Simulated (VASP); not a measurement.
# NiAsRh (P4/nmm) in VASP: notebook, part 3 of 3

VASP 6.6.1.

**4. Single point, r2SCAN**

This run uses another cell than the first one, of 12.78 Å³/atom.

Contents of POSCAR:

```
NiAsRh
1.0
    3.5527702619      0.0000000000      0.0000000000
    0.0000000000      3.5527702619      0.0000000000
    0.0000000000      0.0000000000      6.0760149386
Ni As Rh
2 2 2
Direct
    0.0000000000      0.0000000000      0.0000000000
    0.5000000000      0.5000000000      0.0000000000
    0.0000000000      0.5000000000      0.2511005755
    0.5000000000      0.0000000000      0.7488994245
    0.0000000000      0.5000000000      0.6386621662
    0.5000000000      0.0000000000      0.3613378338
```

Contents of INCAR.step1:

```
ALGO = Normal ; EDIFF = 1E-4
ENCUT = 520 ; GGA = PE
ISMEAR = 0 ; LASPH = T
LCHARG = F ; LREAL = F
LWAVE = T ; NBANDS = 39
NELM = 80 ; PREC = Accurate
SIGMA = 0.1
```

Contents of INCAR.step2:

```
ALGO = Normal ; EDIFF = 1E-7
ENCUT = 520 ; ISIF = 2
ISMEAR = 0 ; ISTART = 1
LASPH = T ; LCHARG = T
LELF = T ; LMIXTAU = T
LREAL = F ; LVHAR = T
LWAVE = F ; METAGGA = R2SCAN
NBANDS = 39 ; NELM = 80
PREC = Accurate ; SIGMA = 0.1
```

Contents of KPOINTS:

```
k-points
0
Gamma
  10 10 6
```

Potentials or basis: VASP PAW PBE potentials, release 64 (Ni, As, Rh_pv).

On the command line:

```sh
cat potpaw_PBE.64/Ni/POTCAR potpaw_PBE.64/As/POTCAR potpaw_PBE.64/Rh_pv/POTCAR > POTCAR
cp INCAR.step1 INCAR
mpirun -np 1 vasp_std > vasp.out
cp INCAR.step2 INCAR
mpirun -np 1 vasp_std > vasp.out
```

OUTCAR:

```text
EDIFF = 1E-7
   ENCUT = 520
   ISIF = 2
   ISMEAR = 0
   ISTART = 1
   LASPH = T
   LREAL = F
   METAGGA = R2SCAN
   NELM = 80
   PREC = Accurate

 ion  position               nearest neighbor table
   1  0.000  0.000  0.000-   3 2.34   4 2.34   3 2.34   4 2.34   2 2.51   2 2.51   2 2.51   2 2.51
                             5 2.82   6 2.82   6 2.82   5 2.82
   2  0.500  0.500  0.000-   3 2.34   4 2.34   4 2.34   3 2.34   1 2.51   1 2.51   1 2.51   1 2.51
                             5 2.82   6 2.82   5 2.82   6 2.82
   3  0.000  0.500  0.251-   1 2.34   2 2.34   1 2.34   2 2.34   5 2.35   6 2.60   6 2.60   6 2.60
                             6 2.60
   4  0.500  0.000  0.749-   1 2.34   2 2.34   2 2.34   1 2.34   6 2.35   5 2.60   5 2.60   5 2.60
                             5 2.60
   5  0.000  0.500  0.639-   3 2.35   4 2.60   4 2.60   4 2.60   4 2.60   1 2.82   2 2.82   2 2.82
                             1 2.82   6 3.02   6 3.02   6 3.02   6 3.02
   6  0.500  0.000  0.361-   4 2.35   3 2.60   3 2.60   3 2.60   3 2.60   1 2.82   1 2.82   2 2.82
                             2 2.82   5 3.02   5 3.02   5 3.02   5 3.02

  LATTYP: Found a simple tetragonal cell.
 ALAT       =     3.5527702619
 C/A-ratio  =     1.7102189251

  Lattice vectors:

 A1 = (   3.5527702619,   0.0000000000,   0.0000000000)
 A2 = (   0.0000000000,   3.5527702619,   0.0000000000)
 A3 = (   0.0000000000,   0.0000000000,   6.0760149386)

Analysis of symmetry for initial positions (statically):
=====================================================================
 Subroutine PRICEL returns:
 Original cell was already a primitive cell.

 Routine SETGRP: Setting up the symmetry group for a
 simple tetragonal supercell.

 Subroutine GETGRP returns: Found 16 space group operations
 (whereof  8 operations were pure point group operations)
 out of a pool of 16 trial point group operations.

The static configuration has the point symmetry D_2d.
 The point group associated with its full space group is D_4h.

Analysis of symmetry for dynamics (positions and initial velocities):
=====================================================================
 Subroutine PRICEL returns:
 Original cell was already a primitive cell.

 Routine SETGRP: Setting up the symmetry group for a
 simple tetragonal supercell.

 Subroutine GETGRP returns: Found 16 space group operations
 (whereof  8 operations were pure point group operations)
 out of a pool of 16 trial point group operations.

The dynamic configuration has the point symmetry D_2d.
 The point group associated with its full space group is D_4h.

 Subroutine INISYM returns: Found 16 space group operations
 (whereof  8 operations are pure point group operations),
 and found     1 'primitive' translations

----------------------------------------------------------------------------------------

                                     Primitive cell

  volume of cell :      76.6925

  direct lattice vectors                    reciprocal lattice vectors
     3.552770262  0.000000000  0.000000000     0.281470494  0.000000000  0.000000000
     0.000000000  3.552770262  0.000000000     0.000000000  0.281470494  0.000000000
     0.000000000  0.000000000  6.076014939     0.000000000  0.000000000  0.164581557

  length of vectors
     3.552770262  3.552770262  6.076014939     0.281470494  0.281470494  0.164581557

  position of ions in fractional coordinates (direct lattice)
     0.000000000  0.000000000  0.000000000
     0.500000000  0.500000000  0.000000000
[... 66 lines left out ...]
 [... further k-points ...]
   k-points           NKPTS =     84   k-points in BZ     NKDIM =     84   number of bands    NBANDS=     39
   number of dos      NEDOS =    301   number of ions     NIONS =      6
   total plane-waves  NPLWV =  37632
   dimension x,y,z NGX =    28 NGY =   28 NGZ =   48
   dimension x,y,z NGXF=    56 NGYF=   56 NGZF=   96
   ions per type =               2   2   2
   NGX,Y,Z   is equivalent  to a cutoff of  13.10, 13.10, 13.13 a.u.
   NGXF,Y,Z  is equivalent  to a cutoff of  26.20, 26.20, 26.27 a.u.
 SYSTEM =  unknown system
   PREC   = accura    normal or accurate (medium, high low for compatibility)
   ISTART =      1    job   : 0-new  1-cont  2-samecut
   ICHARG =      0    charge: 1-file 2-atom 10-const
   ISPIN  =      1    spin polarized calculation?
   LNONCOLLINEAR =      F non collinear calculations
   LSORBIT =      F    spin-orbit coupling
   LASPH  =      T    aspherical Exc in radial PAW
   ENCUT  =  520.0 eV  38.22 Ry    6.18 a.u.   6.61  6.61 11.30*2*pi/ulx,y,z
   NELM   =     80;   NELMIN=  2; NELMDL=  0     # of ELM steps
   EDIFF  = 0.1E-06   stopping-criterion for ELM
   LREAL  =      F    real-space projection
   EDIFFG = 0.1E-05   stopping-criterion for IOM
   NSW    =      0    number of steps for IOM
   IBRION =     -1    ionic relax: 0-MD 1-quasi-New 2-CG
   NFREE  =      0    steps in history (QN), initial steepest desc. (CG)
   ISIF   =      2    stress and relaxation
   ISYM   =      2    0-nonsym 1-usesym 2-fastsym
   POTIM  = 0.5000    time-step for ionic-motion
   TEBEG  =    0.0;   TEEND  =   0.0 temperature during run
   PSTRESS=    0.0 pullay stress
   NELECT =      60.0000    total number of electrons
   NUPDOWN=      -1.0000    fix difference up-down
   EMIN   =  10.00;   EMAX   =-10.00  energy-range for DOS
   EFERMI =   0.00;   METHOD = LEGACY
   ISMEAR =     0;   SIGMA  =   0.10  broadening in eV -4-tet -1-fermi 0-gaus
   EFERMI_NEDOS =   21; number of points for ismear=-14 and -15
   IALGO  =     38    algorithm
   IMIX   =      4    mixing-type and parameters
     AMIX     =   0.40;   BMIX     =  1.00
     AMIX_MAG =   1.60;   BMIX_MAG =  1.00
  volume/ion in A,a.u.               =      12.78        86.26
  Fermi-wavevector in a.u.,A,eV,Ry     =   1.508485  2.850623 30.960409  2.275526
  Thomas-Fermi vector in A             =   2.618933
   LORBIT       =      0    0 simple, 1 ext, 2 COOP (PROOUT), +10 PAW based schemes
   METAGGA = R2SCAN    functional components
   LHFCALC =     F    Hartree Fock is set to
   AEXX    =    0.0000 exact exchange contribution
   IVDW    =     0    specifies the selected vdW correction
   LEPSILON=     F    determine dielectric tensor
   LRPA    =     F    only Hartree local field effects (RPA)
 non-spin polarized calculation
 Gauss-broadening in eV      SIGMA  =   0.10
  energy-cutoff  :      520.00
  volume of cell :       76.69
 maximum number of plane-waves:      2094
 NGX is ok and might be reduce to    28
   NGX = 13   NGY = 13   NGZ = 23

 number of electron      60.0000004 magnetization

 Free energy of the ion-electron system (eV)
  ---------------------------------------------------
  ext. energy  EPLUGINS =         0.00000000
  ---------------------------------------------------
  free energy    TOTEN  =      -104.16491064 eV

  energy without entropy =     -104.16224877  energy(sigma->0) =     -104.16357970

 E-fermi :  10.7461     XC(G=0): -14.0048

 val. band max:       10.7039403466   @ k =   0.1000   0.0000   0.1667
 cond. band min:      10.7639995285   @ k =   0.2000   0.1000   0.5000
 fundamental gap:      0.0600591819
 Fermi energy:        10.7461359170

 k-point     1 :       0.0000    0.0000    0.0000
  band No.  band energies     occupation
      1     -37.2623      2.00000
      2     -37.2038      2.00000
      3     -37.0705      2.00000
      4     -37.0705      2.00000
      5     -36.9964      2.00000
      6     -36.9964      2.00000
[... 997 lines left out ...]
     38      18.7030      0.00000
     39      18.7504      0.00000

 [... further k-points ...]

------------------------ aborting loop because EDIFF is reached ----------------------------------------

  FORCE on cell =-STRESS in cart. coord.  units (eV):
  Direction    XX          YY          ZZ          XY          YZ          ZX
  --------------------------------------------------------------------------------------
  -------------------------------------------------------------------------------------
  Total        2.6311724      2.6311724      2.6558751      0.0000000      0.0000000      0.0000000
  in kB       54.9676036     54.9676036     55.4836655      0.0000000      0.0000000      0.0000000
  external PRESSURE =      55.1396242 kB  Pullay stress =       0.0000000 kB

 VOLUME and BASIS-vectors are now :
 -----------------------------------------------------------------------------
  energy-cutoff  :      520.00
  volume of cell :       76.69
      direct lattice vectors                 reciprocal lattice vectors
     3.552770262  0.000000000  0.000000000     0.281470494  0.000000000  0.000000000
     0.000000000  3.552770262  0.000000000     0.000000000  0.281470494  0.000000000
     0.000000000  0.000000000  6.076014939     0.000000000  0.000000000  0.164581557

 POSITION                                       TOTAL-FORCE (eV/Angst)
 -----------------------------------------------------------------------------------
      0.00000      0.00000      0.00000        -0.000000      0.000000      0.000000
      1.77639      1.77639      0.00000        -0.000000     -0.000000      0.000000
      0.00000      1.77639      1.52569        -0.000000      0.000000     -0.011195
      1.77639      0.00000      4.55032        -0.000000     -0.000000      0.011195
      0.00000      1.77639      3.88052        -0.000000     -0.000000     -0.004457
      1.77639      0.00000      2.19549         0.000000     -0.000000      0.004457
 -----------------------------------------------------------------------------------
    total drift:                                0.000000      0.000000      0.000000

  FREE ENERGIE OF THE ION-ELECTRON SYSTEM (eV)
  ---------------------------------------------------
  free  energy   TOTEN  =      -104.1649106420 eV

  energy  without entropy=     -104.1622487653  energy(sigma->0) =     -104.16357970
```

Run time: 6 min. Hardware: 1 thread of Intel Xeon 6975P-C (Granite Rapids), shared host; peak memory 0.37 GiB.

Results:

| Property | Result |
| --- | --- |
| Free energy | -104.1649 eV |
| Pressure | 5.5 GPa |
| Largest force | 0.011 eV/Å |
| Band gap on the k mesh | zero (bands 30 and 31 overlap by 1.53 eV) |

Forces in eV/Å, atoms in the order of the input:
```
Ni   0.000  0.000  0.000
Ni   0.000  0.000  0.000
As   0.000  0.000 -0.011
As   0.000  0.000  0.011
Rh   0.000  0.000 -0.004
Rh   0.000  0.000  0.004
```

Levels at points of the mesh, in eV from the Fermi level:
| k point | band 26 | band 27 | band 28 | band 29 | band 30 | band 31 | band 32 | band 33 | band 34 | band 35 |
| --- | --- | --- | --- | --- | --- | --- | --- | --- | --- | --- |
| (0.00, 0.00, 0.00) | -1.22 | -1.22 | -1.17 | -1.05 | -1.05 | -0.49 | 2.67 | 2.67 | 2.91 | 4.03 |
| (0.50, 0.00, 0.00) | -1.62 | -1.36 | -1.36 | -0.94 | -0.94 | 0.59 | 0.59 | 3.49 | 3.49 | 5.63 |
| (0.50, 0.50, 0.00) | -1.81 | -1.21 | -1.21 | -0.38 | -0.38 | 1.00 | 1.00 | 1.29 | 1.29 | 2.68 |
| (0.00, 0.00, 0.50) | -1.56 | -1.17 | -1.11 | -0.49 | 1.04 | 1.04 | 1.52 | 1.52 | 2.49 | 4.60 |
| (0.50, 0.00, 0.50) | -1.79 | -1.21 | -1.21 | -0.96 | -0.96 | 1.76 | 1.76 | 3.59 | 3.59 | 4.24 |
| (0.50, 0.50, 0.50) | -1.75 | -1.19 | -1.19 | -0.83 | -0.83 | 1.06 | 1.06 | 1.15 | 1.15 | 5.13 |

Caveat: the cell stands under pressure; the PAW data sets were made with another functional, which shifts forces and pressure a little. Spin polarisation is off, so any magnetic state and its effect on volume and gap are missing.

**5. Overview**

| cell | gap on the mesh (eV) | pressure (GPa) | largest force (eV/Å) |
| --- | --- | --- | --- |
| a = 3.628, b = 3.628, c = 6.143 Å, 6 atoms, atomic positions A | none | -5.3 | - |
| a = 3.525, b = 3.525, c = 6.048 Å, 6 atoms, atomic positions B | none | 10.6 | 0.01 |
| a = 3.553, b = 3.553, c = 6.076 Å, 6 atoms, atomic positions C | none | 5.5 | 0.01 |

Alike in all rows: task single point; level r2SCAN; potentials or basis VASP PAW PBE potentials, release 64 (Ni, As, Rh_pv); no spin polarisation; k mesh 10 × 10 × 6; cutoff (eV) 520; smearing gaussian 0.1 eV.

Caveats: the PAW data sets were made with another functional, which shifts forces and pressure a little; the cell stands under pressure (at least some runs); the cell stands under tension (at least some runs).

Total energies depend on the potentials used, so only differences within one code and one set of settings carry meaning.

The gap in the log of VASP goes by the Fermi energy; the results here count the filled bands.